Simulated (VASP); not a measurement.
VASP 6.6.1 run: LaP

INCAR

```
LWAVE = .FALSE.
AMIX = 3
NELM = 65
IBRION = -1
LCHARG = .FALSE.
NBANDS = 15
SIGMA = 0.02
EDIFF = 1E-7
BMIX = 0.0001
IMIX = 1
ENCUT = 520
ISMEAR = -1
LASPH = .TRUE.
NSW = 0
GGA = PE
ISIF = 2
LREAL = .FALSE.
PREC = Accurate
```

KPOINTS

```
KPOINTS created by Atomic Simulation Environment
0
Gamma
8 8 8
0 0 0
```

POSCAR

```
La P
 1.0000000000000000
     0.0000000000000000    2.8661272265000002    3.0374387733999999
     2.8661272265000002    0.0000000000000000    3.0374387733999999
     2.8661272265000002    2.8661272265000002    0.0000000000000000
 La  P
   1   1
Cartesian
  0.0000000000000000  0.0000000000000000  0.0000000000000000
  2.8661272265000002  2.8661272265000002  3.0374387733999999
```

The recommended PBE PAW datasets give the neutral cell 16 valence electrons.

Command

```
mpirun -np 1 vasp_std
```

OSZICAR

```
N       E                     dE             d eps       ncg     rms          rms(c)
DAV:   1     0.127526841303E+03    0.12753E+03   -0.57469E+03  1770   0.142E+03
DAV:   2     0.874652741899E+00   -0.12665E+03   -0.11402E+03  2177   0.205E+02
DAV:   3    -0.129295248219E+02   -0.13804E+02   -0.13010E+02  2691   0.102E+02
DAV:   4    -0.135152730607E+02   -0.58575E+00   -0.58355E+00  3086   0.176E+01
DAV:   5    -0.135375868743E+02   -0.22314E-01   -0.22309E-01  2478   0.282E+00    0.466E+00
DAV:   6    -0.280170240725E+02   -0.14479E+02   -0.10771E+02  2709   0.472E+01    0.244E+01
DAV:   7    -0.118181598092E+04   -0.11538E+04   -0.78246E+03  2775   0.164E+03    0.993E+01
DAV:   8    -0.157392279161E+05   -0.14557E+05   -0.87207E+04  3025   0.379E+03    0.355E+02
```

Standard output (part)

```
POSCAR found type information on POSCAR LaP
 POSCAR found :  2 types and       2 ions
 LDA part: xc-table for (Slater+PW92), standard interpolation
 POSCAR, INCAR and KPOINTS ok, starting setup
 WAVECAR not read
 entering main loop
|     EEEEEEE  RRRRRR   RRRRRR   OOOOOOO  RRRRRR      ###     ###     ###     |
|     E        R     R  R     R  O     O  R     R     ###     ###     ###     |
|     E        R     R  R     R  O     O  R     R     ###     ###     ###     |
|     EEEEE    RRRRRR   RRRRRR   O     O  RRRRRR       #       #       #      |
|     E        R    R   R    R   O     O  R    R      ###     ###     ###     |
|     EEEEEEE  R     R  R     R  OOOOOOO  R     R     ###     ###     ###     |
|     ERROR FEXCP: supplied Exchange-correletion table                        |
|      is too small, maximal index : 3857                                     |
|       ---->  I REFUSE TO CONTINUE WITH THIS SICK JOB ... BYE!!! <----       |
```

VASP stopped with an error.

Problem. What is wrong with this input?

Solution. Mixing far too strong. VASP stopped with an error.

Cost: the VASP run behind this (2 atoms in its input) lasted 20 s of wall time on one MPI rank of Intel Xeon Platinum 8488C. The host was shared with other jobs, which can slow a run.
